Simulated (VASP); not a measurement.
# BN: gap against volume and shear, part 3 of 4

Aim: follow the gap and pressure of BN through compression, expansion and shear. All runs use LDA. Left out of this account: 1 further run (self-consistent run: a reference on another mesh). The start is a cell from a database of measured crystal structures.

VASP 6.6.1; LDA; plane waves and PAW (B, N).

So far, least gap on mesh and path (eV): step 2 (bands, cell as listed) 4.04; step 3 (cell volume +4.0 %) 4.00; step 4 (cell volume +8.0 %) 3.96.

## 5. Bands, sheared, principal strains -2.5, -0.3, +2.9 %

The cell is sheared at fixed volume, which lowers its symmetry.

INCAR reads:

```
SYSTEM = BN
PREC = Accurate
ENCUT = 520
EDIFF = 1E-06
NELM = 100
ISMEAR = -1
SIGMA = 0.05
LREAL = .FALSE.
ALGO = Normal
GGA = CA
NBANDS = 22
LORBIT = 11
LWAVE = .FALSE.
LCHARG = .FALSE.
KPAR = 4
```

POSCAR reads:

```
BN
1.0
    2.4859580000      0.0315870000     -0.0305300000
   -1.2156240000      2.2047630000      0.0106610000
   -0.0812170000     -0.0141430000      6.5543320000
B N
2 2
Direct
    0.3333333333      0.6666666667      0.2500000000
    0.6666666667      0.3333333333      0.7500000000
    0.3333333333      0.6666666667      0.7500000000
    0.6666666667      0.3333333333      0.2500000000
```

KPOINTS reads:

```
Automatic mesh
0
Gamma
11 11 4
0 0 0
```

KPOINTS_OPT reads:

```
Line mode
16
Line-mode
Reciprocal
  0.00000000   0.50000000   0.00000000 X
  0.00000000   0.00000000   0.00000000 GAMMA

  0.00000000   0.00000000   0.00000000 GAMMA
  0.00000000   0.00000000  -0.50000000 Y

  0.00000000   0.50000000  -0.50000000 L
  0.00000000   0.00000000   0.00000000 GAMMA

  0.00000000   0.00000000   0.00000000 GAMMA
 -0.50000000   0.00000000   0.50000000 Z

 -0.50000000   0.50000000   0.50000000 N
  0.00000000   0.00000000   0.00000000 GAMMA

  0.00000000   0.00000000   0.00000000 GAMMA
 -0.50000000   0.00000000   0.00000000 M

 -0.50000000   0.50000000   0.00000000 R
  0.00000000   0.00000000   0.00000000 GAMMA
```

Potentials, in the order of the species: B and N (LDA family, release 64).

Run with:

```console
$ mpirun -np 4 vasp_std
```

What it wrote:

```text
[... set-up lines as in an earlier step ...]
 entering main loop
       N       E                     dE             d eps       ncg     rms          rms(c)
DAV:   1     0.378325474061E+02    0.37833E+02   -0.74714E+03 10724   0.671E+02
DAV:   2    -0.398148964334E+02   -0.77647E+02   -0.72324E+02 13702   0.173E+02
DAV:   3    -0.422411156887E+02   -0.24262E+01   -0.24096E+01 13570   0.267E+01
DAV:   4    -0.422500232893E+02   -0.89076E-02   -0.89072E-02 11734   0.188E+00
DAV:   5    -0.422500727457E+02   -0.49456E-04   -0.49456E-04 13500   0.119E-01    0.108E+01
DAV:   6    -0.389108311894E+02    0.33392E+01   -0.28534E+00 11460   0.130E+01    0.467E+00
DAV:   7    -0.385866937915E+02    0.32414E+00   -0.34726E-01 13176   0.364E+00    0.297E+00
DAV:   8    -0.384758568449E+02    0.11084E+00   -0.18245E-01 12978   0.244E+00    0.409E-01
DAV:   9    -0.384725017368E+02    0.33551E-02   -0.79702E-03 12066   0.614E-01    0.197E-01
DAV:  10    -0.384724533422E+02    0.48395E-04   -0.70130E-04 12776   0.152E-01    0.284E-02
DAV:  11    -0.384724444674E+02    0.88748E-05   -0.32614E-05 12298   0.386E-02    0.173E-02
DAV:  12    -0.384724470635E+02   -0.25961E-05   -0.26169E-06 12300   0.106E-02    0.217E-03
DAV:  13    -0.384724470365E+02    0.26946E-07   -0.15505E-07  6468   0.294E-03
   1 F= -.38472447E+02 E0= -.38472447E+02  d E =-.704475E-10
 Start KPOINTS_OPT (optional k-point list driver)
k-point batch [1-112\112]
       N       E                     dE             ncg
DAV:   1     0.339384258072E+04   -0.35154E+05     4928
DAV:   2    -0.533822778993E+04   -0.87321E+04     6432
DAV:   3    -0.561002922100E+04   -0.27180E+03     6182
DAV:   4    -0.561072942470E+04   -0.70020E+00     5608
DAV:   5    -0.561073186239E+04   -0.24377E-02     6092
DAV:   6    -0.561073187729E+04   -0.14899E-04     5778
DAV:   7    -0.561073187740E+04   -0.11161E-06     4938
```

Wall time 21 s (4 MPI ranks of Intel Xeon 6975P-C (Granite Rapids), shared host); peak memory 1.3 GiB.

From OUTCAR (step 5):

```text
   k-points           NKPTS =    243   k-points in BZ     NKDIM =    243   number of bands    NBANDS=     22

   ENCUT  =  520.0 eV  38.22 Ry    6.18 a.u.   4.62  4.68 12.19*2*pi/ulx,y,z

   NELECT =      16.0000    total number of electrons

 E-fermi :   3.2290

 k-point     1 :       0.0000    0.0000    0.0000
  band No.  band energies     occupation
    ...
      4      -1.7473      2.00000
      5       0.7013      2.00000
      6       0.7487      2.00000
      7       0.8657      2.00000
      8       0.9092      2.00000
      9       7.1728      0.00000
     10      12.2518      0.00000
     11      12.7663      0.00000
     12      13.0577      0.00000
     13      13.3990      0.00000
    ...

  Total       -0.6360320     -5.6372870     -0.1027192     -2.0314437      0.0394873      0.0406187
  in kB      -28.1735286   -249.7079820     -4.5500260    -89.9843692      1.7491185      1.7992349
  external PRESSURE =     -94.1438455 kB  Pullay stress =       0.0000000 kB

 POSITION                                       TOTAL-FORCE (eV/Angst)
 -----------------------------------------------------------------------------------
     -0.00207      1.47684      1.63551        -0.303644      0.309532      0.003782
      1.19118      0.74537      4.89895         0.303644     -0.309532     -0.003782
     -0.04268      1.46976      4.91268        -0.308886      0.316594      0.002802
      1.23179      0.75244      1.62178         0.308886     -0.316594     -0.002802
 -----------------------------------------------------------------------------------
    total drift:                               -0.000000      0.000000     -0.000000

  FREE ENERGIE OF THE ION-ELECTRON SYSTEM (eV)
  ---------------------------------------------------
  free  energy   TOTEN  =       -38.4724470365 eV

  energy  without entropy=      -38.4724470364  energy(sigma->0) =      -38.47244704

[... 15 further parts left out ...]
```

The path and its labels are those of the sheared lattice, so a letter need not mean the same point as in the unstrained cell.

Numbers from this step:

```
irreducible k-points              : 243
symmetry operations               : 2
free energy (TOTEN)               : -38.47 eV
Fermi energy                      : 3.229 eV
pressure                          : -9.414 GPa
least gap on mesh and path        : 3.840 eV
least direct gap on mesh and path : 4.388 eV
valence top at k                  : 0.3636, 0.3636, 0.25
conduction bottom at k            : 0, 0.5, 0
least direct gap at k             : -0.5, 0.5, 0
```

Electronic bands along the path, in eV, zero at the valence-band top; v1 is the highest filled band, c1 the lowest empty one:

```csv
point,v4,v3,v2,v1,c1,c2,c3,c4
X,-3.86,-3.79,-1.76,-0.57,3.84,5.52,9.60,10.28
0.47 of the way,-4.55,-2.91,-2.85,-2.42,7.00,7.96,8.64,10.67
Γ,-1.50,-1.45,-1.33,-1.29,4.98,10.05,10.57,10.86
0.47 of the way,-1.49,-1.45,-1.33,-1.29,5.63,9.28,10.67,10.84
Y,-1.47,-1.47,-1.31,-1.31,7.42,7.42,10.77,10.77
jump to L,-3.83,-3.83,-1.15,-1.14,4.39,4.42,10.20,10.20
0.47 of the way,-4.25,-2.90,-2.86,-2.83,7.28,8.03,8.99,10.66
Γ,-1.50,-1.45,-1.33,-1.29,4.98,10.05,10.57,10.86
0.47 of the way,-4.61,-3.01,-2.82,-2.77,6.97,8.60,9.51,10.38
Z,-4.06,-4.06,-1.04,-0.95,4.34,4.58,9.73,9.74
jump to N,-4.48,-4.48,-0.78,-0.70,4.43,4.64,8.90,8.91
0.53 of the way,-4.47,-3.09,-3.04,-2.95,6.94,8.66,9.50,9.75
Γ,-1.50,-1.45,-1.33,-1.29,4.98,10.05,10.57,10.86
0.47 of the way,-4.68,-2.83,-2.76,-2.72,6.58,8.74,9.31,10.36
M,-4.10,-4.02,-1.59,-0.45,3.95,5.49,9.31,9.75
jump to R,-4.52,-4.43,-1.30,-0.25,4.14,5.44,8.68,8.86
0.53 of the way,-4.50,-3.10,-3.03,-2.66,6.54,8.86,9.34,9.70
Γ,-1.50,-1.45,-1.33,-1.29,4.98,10.05,10.57,10.86
```

Of the projections kept (B, N), the largest for each band there; the rest of the weight can lie on other orbitals:

```csv
point,v4,v3,v2,v1,c1,c2,c3,c4
X,N 0.60,N 0.60,N 0.80,N 0.92,B 0.99,B 0.69,N 0.54,B 0.70
Γ,N 0.70,N 0.70,N 0.69,N 0.69,N 0.99,N 0.95,B 0.75,B 0.81
Y,N 0.70,N 0.70,N 0.69,N 0.69,N 0.95,N 0.95,B 0.80,B 0.80
L,N 0.60,N 0.60,N 0.85,N 0.85,B 0.83,B 0.84,B 0.64,B 0.64
Γ,N 0.70,N 0.70,N 0.69,N 0.69,N 0.99,N 0.95,B 0.75,B 0.81
Z,N 0.59,N 0.59,N 0.87,N 0.86,B 0.83,B 0.86,B 0.66,B 0.66
```

Force by atom:

| atom | x (eV/Å) | y (eV/Å) | z (eV/Å) | size |
| --- | --- | --- | --- | --- |
| B1 | -0.304 | 0.310 | 0.004 | 0.434 |
| B2 | 0.304 | -0.310 | -0.004 | 0.434 |
| N3 | -0.309 | 0.317 | 0.003 | 0.442 |
| N4 | 0.309 | -0.317 | -0.003 | 0.442 |

The gap is 3.84 eV, indirect. The path differs from that of the listed cell and a band edge lies off the zone's corner points, so the two gaps may rest on unlike samples; on the common mesh the gap moves by -0.20 eV. The pressure is -9.41 GPa, and the symmetry operations fall from 24 to 2.

## 6. Bands, volume times 0.96

The cell is compressed evenly, with fractional positions held.

INCAR is that of step 5.

POSCAR reads:

```
BN
1.0
    2.4701481488      0.0000000000      0.0000000000
   -1.2350740744      2.1392110480      0.0000000000
    0.0000000000      0.0000000000      6.5711727478
B N
2 2
Direct
    0.3333333333      0.6666666667      0.2500000000
    0.6666666667      0.3333333333      0.7500000000
    0.3333333333      0.6666666667      0.7500000000
    0.6666666667      0.3333333333      0.2500000000
```

KPOINTS is that of step 5.

KPOINTS_OPT reads:

```
Line mode
16
Line-mode
Reciprocal
  0.00000000   0.00000000   0.00000000 GAMMA
  0.50000000   0.00000000   0.00000000 M

  0.50000000   0.00000000   0.00000000 M
  0.33333333   0.33333333   0.00000000 K

  0.33333333   0.33333333   0.00000000 K
  0.00000000   0.00000000   0.00000000 GAMMA

  0.00000000   0.00000000   0.00000000 GAMMA
  0.00000000   0.00000000   0.50000000 A

  0.00000000   0.00000000   0.50000000 A
  0.50000000   0.00000000   0.50000000 L

  0.50000000   0.00000000   0.50000000 L
  0.33333333   0.33333333   0.50000000 H

  0.33333333   0.33333333   0.50000000 H
  0.00000000   0.00000000   0.50000000 A

  0.50000000   0.00000000   0.50000000 L
  0.50000000   0.00000000   0.00000000 M

  0.33333333   0.33333333   0.00000000 K
  0.33333333   0.33333333   0.50000000 H
```

Run with:

```console
$ mpirun -np 4 vasp_std
```

What it wrote:

```text
[... set-up lines as in an earlier step ...]
 entering main loop
       N       E                     dE             d eps       ncg     rms          rms(c)
DAV:   1     0.392941643129E+02    0.39294E+02   -0.74884E+03  2112   0.673E+02
DAV:   2    -0.404270815254E+02   -0.79721E+02   -0.74404E+02  2700   0.177E+02
DAV:   3    -0.428231105495E+02   -0.23960E+01   -0.23794E+01  2664   0.265E+01
DAV:   4    -0.428314503953E+02   -0.83398E-02   -0.83394E-02  2368   0.183E+00
DAV:   5    -0.428314955319E+02   -0.45137E-04   -0.45136E-04  2610   0.115E-01    0.114E+01
DAV:   6    -0.390955401365E+02    0.37360E+01   -0.29805E+00  2268   0.134E+01    0.496E+00
DAV:   7    -0.386869329098E+02    0.40861E+00   -0.41512E-01  2530   0.404E+00    0.309E+00
DAV:   8    -0.385662320378E+02    0.12070E+00   -0.19472E-01  2478   0.257E+00    0.421E-01
DAV:   9    -0.385628607697E+02    0.33713E-02   -0.81491E-03  2316   0.628E-01    0.210E-01
DAV:  10    -0.385628204414E+02    0.40328E-04   -0.69449E-04  2456   0.152E-01    0.279E-02
DAV:  11    -0.385628106805E+02    0.97609E-05   -0.32042E-05  2450   0.380E-02    0.171E-02
DAV:  12    -0.385628134109E+02   -0.27304E-05   -0.26336E-06  2424   0.993E-03    0.155E-03
DAV:  13    -0.385628134277E+02   -0.16891E-07   -0.44484E-08  1212   0.149E-03
   1 F= -.38562813E+02 E0= -.38562813E+02  d E =-.619782E-11
 Start KPOINTS_OPT (optional k-point list driver)
k-point batch [1-48\144]
       N       E                     dE             ncg
DAV:   1     0.135495427889E+02   -0.25825E+05     2112
DAV:   2    -0.347362418719E+04   -0.34872E+04     2624
DAV:   3    -0.357369006952E+04   -0.10007E+03     2702
DAV:   4    -0.357396279697E+04   -0.27273E+00     2314
DAV:   5    -0.357396374373E+04   -0.94676E-03     2562
DAV:   6    -0.357396374905E+04   -0.53202E-05     2380
DAV:   7    -0.357396374910E+04   -0.50609E-07     2160
[...]
k-point batch [97-144\144]
       N       E                     dE             ncg
DAV:   1    -0.166863570570E+03   -0.33988E+05     2112
DAV:   2    -0.354792807217E+04   -0.33811E+04     2650
DAV:   3    -0.364553659812E+04   -0.97609E+02     2738
DAV:   4    -0.364580650001E+04   -0.26990E+00     2282
DAV:   5    -0.364580740811E+04   -0.90810E-03     2606
DAV:   6    -0.364580741267E+04   -0.45579E-05     2346
DAV:   7    -0.364580741270E+04   -0.37563E-07     2204
```

It took 8.4 s on 4 MPI ranks; peak memory 0.62 GiB.

Parts of OUTCAR (step 6):

```text
   ENCUT  =  520.0 eV  38.22 Ry    6.18 a.u.   4.59  4.59 12.22*2*pi/ulx,y,z

   NELECT =      16.0000    total number of electrons

 E-fermi :   3.6036

 k-point     1 :       0.0000    0.0000    0.0000
  band No.  band energies     occupation
    ...
      4      -1.8708      2.00000
      5       1.1207      2.00000
      6       1.1207      2.00000
      7       1.1596      2.00000
      8       1.1596      2.00000
      9       7.4049      0.00000
     10      12.7049      0.00000
     11      14.1828      0.00000
     12      14.1828      0.00000
     13      14.3154      0.00000
    ...

  Total        2.0738955      2.0738955     -0.0996559      0.0000000     -0.0000000      0.0000000
  in kB       95.6925058     95.6925058     -4.5982651      0.0000000     -0.0000000      0.0000000
  external PRESSURE =      62.2622489 kB  Pullay stress =       0.0000000 kB

 POSITION                                       TOTAL-FORCE (eV/Angst)
 -----------------------------------------------------------------------------------
     -0.00000      1.42614      1.64279        -0.000000      0.000000      0.000000
      1.23507      0.71307      4.92838         0.000000      0.000000      0.000000
     -0.00000      1.42614      4.92838        -0.000000     -0.000000      0.000000
      1.23507      0.71307      1.64279         0.000000      0.000000      0.000000
 -----------------------------------------------------------------------------------
    total drift:                                0.000000     -0.000000      0.000000

  FREE ENERGIE OF THE ION-ELECTRON SYSTEM (eV)
  ---------------------------------------------------
  free  energy   TOTEN  =       -38.5628134277 eV

  energy  without entropy=      -38.5628134277  energy(sigma->0) =      -38.56281343

[... 3 parts as in an earlier step ...]

[... 13 further parts left out ...]
```

Numbers from this step:

```
irreducible k-points              : 48
symmetry operations               : 24
free energy (TOTEN)               : -38.56 eV
Fermi energy                      : 3.604 eV
pressure                          : 6.226 GPa
least gap on mesh and path        : 4.079 eV
least direct gap on mesh and path : 4.571 eV
valence top at k                  : 0.3111, 0.3111, 0
conduction bottom at k            : 0.5, 0, 0
least direct gap at k             : 0.5, 0, 0
```

The electronic bands at the labelled points (eV, zero at the valence-band top; v1 is the highest filled band, c1 the lowest empty one):

```csv
point,v4,v3,v2,v1,c1,c2,c3,c4
Γ,-1.34,-1.34,-1.30,-1.30,4.95,10.25,11.73,11.73
0.53 of the way,-4.70,-3.18,-3.12,-2.63,7.04,8.50,9.07,10.82
M,-4.26,-4.19,-1.59,-0.49,4.08,5.61,9.80,10.34
0.53 of the way,-5.75,-5.67,-1.07,-0.18,4.40,5.41,11.54,12.21
K,-7.14,-7.14,-0.14,-0.14,4.79,4.79,10.41,13.28
0.47 of the way,-4.29,-4.23,-4.08,-2.12,7.81,8.06,8.16,12.55
Γ,-1.34,-1.34,-1.30,-1.30,4.95,10.25,11.73,11.73
0.47 of the way,-1.33,-1.33,-1.30,-1.30,5.61,9.46,11.74,11.74
A,-1.32,-1.32,-1.32,-1.32,7.47,7.47,11.79,11.79
0.47 of the way,-4.14,-4.14,-2.86,-2.86,8.19,8.19,10.72,10.72
L,-4.23,-4.23,-1.02,-1.02,4.59,4.59,10.29,10.29
0.53 of the way,-5.71,-5.71,-0.58,-0.58,4.68,4.68,12.40,12.40
H,-7.14,-7.14,-0.04,-0.04,4.55,4.55,11.68,11.68
0.53 of the way,-3.80,-3.80,-3.63,-3.63,8.14,8.14,10.90,10.90
A,-1.32,-1.32,-1.32,-1.32,7.47,7.47,11.79,11.79
jump to L,-4.23,-4.23,-1.02,-1.02,4.59,4.59,10.29,10.29
0.53 of the way,-4.26,-4.20,-1.44,-0.62,4.16,5.29,9.99,10.35
M,-4.26,-4.19,-1.59,-0.49,4.08,5.61,9.80,10.34
jump to K,-7.14,-7.14,-0.14,-0.14,4.79,4.79,10.41,13.28
0.47 of the way,-7.14,-7.14,-0.10,-0.10,4.68,4.68,10.70,13.08
H,-7.14,-7.14,-0.04,-0.04,4.55,4.55,11.68,11.68
```

Of the projections kept (B, N), the largest for each band there; the rest of the weight can lie on other orbitals:

| point | v4 | v3 | v2 | v1 | c1 | c2 | c3 | c4 |
| --- | --- | --- | --- | --- | --- | --- | --- | --- |
| Γ | N 0.69 | N 0.69 | N 0.69 | N 0.69 | N 1.00 | N 0.98 | B 0.82 | B 0.82 |
| M | N 0.58 | N 0.58 | N 0.81 | N 0.92 | B 0.99 | B 0.71 | B 0.50 | B 0.71 |
| K | B 0.52 | B 0.52 | N 0.98 | N 0.98 | B 0.94 | B 0.94 | - | N 0.81 |
| Γ | N 0.69 | N 0.69 | N 0.69 | N 0.69 | N 1.00 | N 0.98 | B 0.82 | B 0.82 |
| A | N 0.69 | N 0.69 | N 0.69 | N 0.69 | N 0.97 | N 0.97 | B 0.82 | B 0.82 |
| L | N 0.58 | N 0.58 | N 0.86 | N 0.86 | B 0.85 | B 0.85 | B 0.66 | B 0.66 |

The electronic bands as a text plot (rows in eV, shown from -8.0 to 10.1 only):

```
    9.7 |  ++   +++         ++   +                           +
    8.9 |    +              +     +
    8.2 |    +++          ++          +++             +++
    7.4 |     ++          ++       +++               +   ++
    6.7 |    +              +            +          +
    5.9 |   +  ++++     ++   +    +       +
    5.2 |+++       ++++++     ++++                ++        ++
    4.4 |       ++++++++                   +++++++         ++++++
    3.7 |
    2.9 |
    2.2 |
    1.4 |
    0.7 |
   -0.1 |          ******                      ****           ***
   -0.8 |       *** **   *                 ****    *       ***
   -1.6 |***   * ***    * *   ********    *              ** **
   -2.4 | ***** *        * * **      **             **  **
   -3.1 |   ****          * **        ****             **
   -3.9 | *** ****         * ***       *****          **   ***
   -4.6 |*   *   ***      ***   ***   **    **       * *    **
   -5.4 |   **      *       **     ***  *     *     * * ***
   -6.1 | **  *     *   ** *  **  *            *   *
   -6.9 |*           ***  *     **       *      *** **        ***
   -7.6 |      *        **
         Γ       M    K         Γ  A        L    H        A|LM|KH
```

The gap is 4.08 eV, indirect. That is +0.04 eV from the cell as listed. The pressure is 6.23 GPa.

[end of part 3 of 4]

[Lines on the potential files, build, host, timing and source positions are cut from VASP's logs without a mark.]

[Logs are printed without paths, hosts, clocks, repeated set-up lines and the standing remarks that a program may print on its own settings, such as how far it seeks lower states.]

[Hosts, paths, dates, database ids (printed as entryN), source tags and the programs' standing remarks are cut or masked in the printed files.]

[A measured line is paired with the nearest computed mode of its activity, which favours agreement.]

[In band tables of VASP the shares of atoms and orbitals are scaled to a sum of 1 inside the atoms' spheres.]
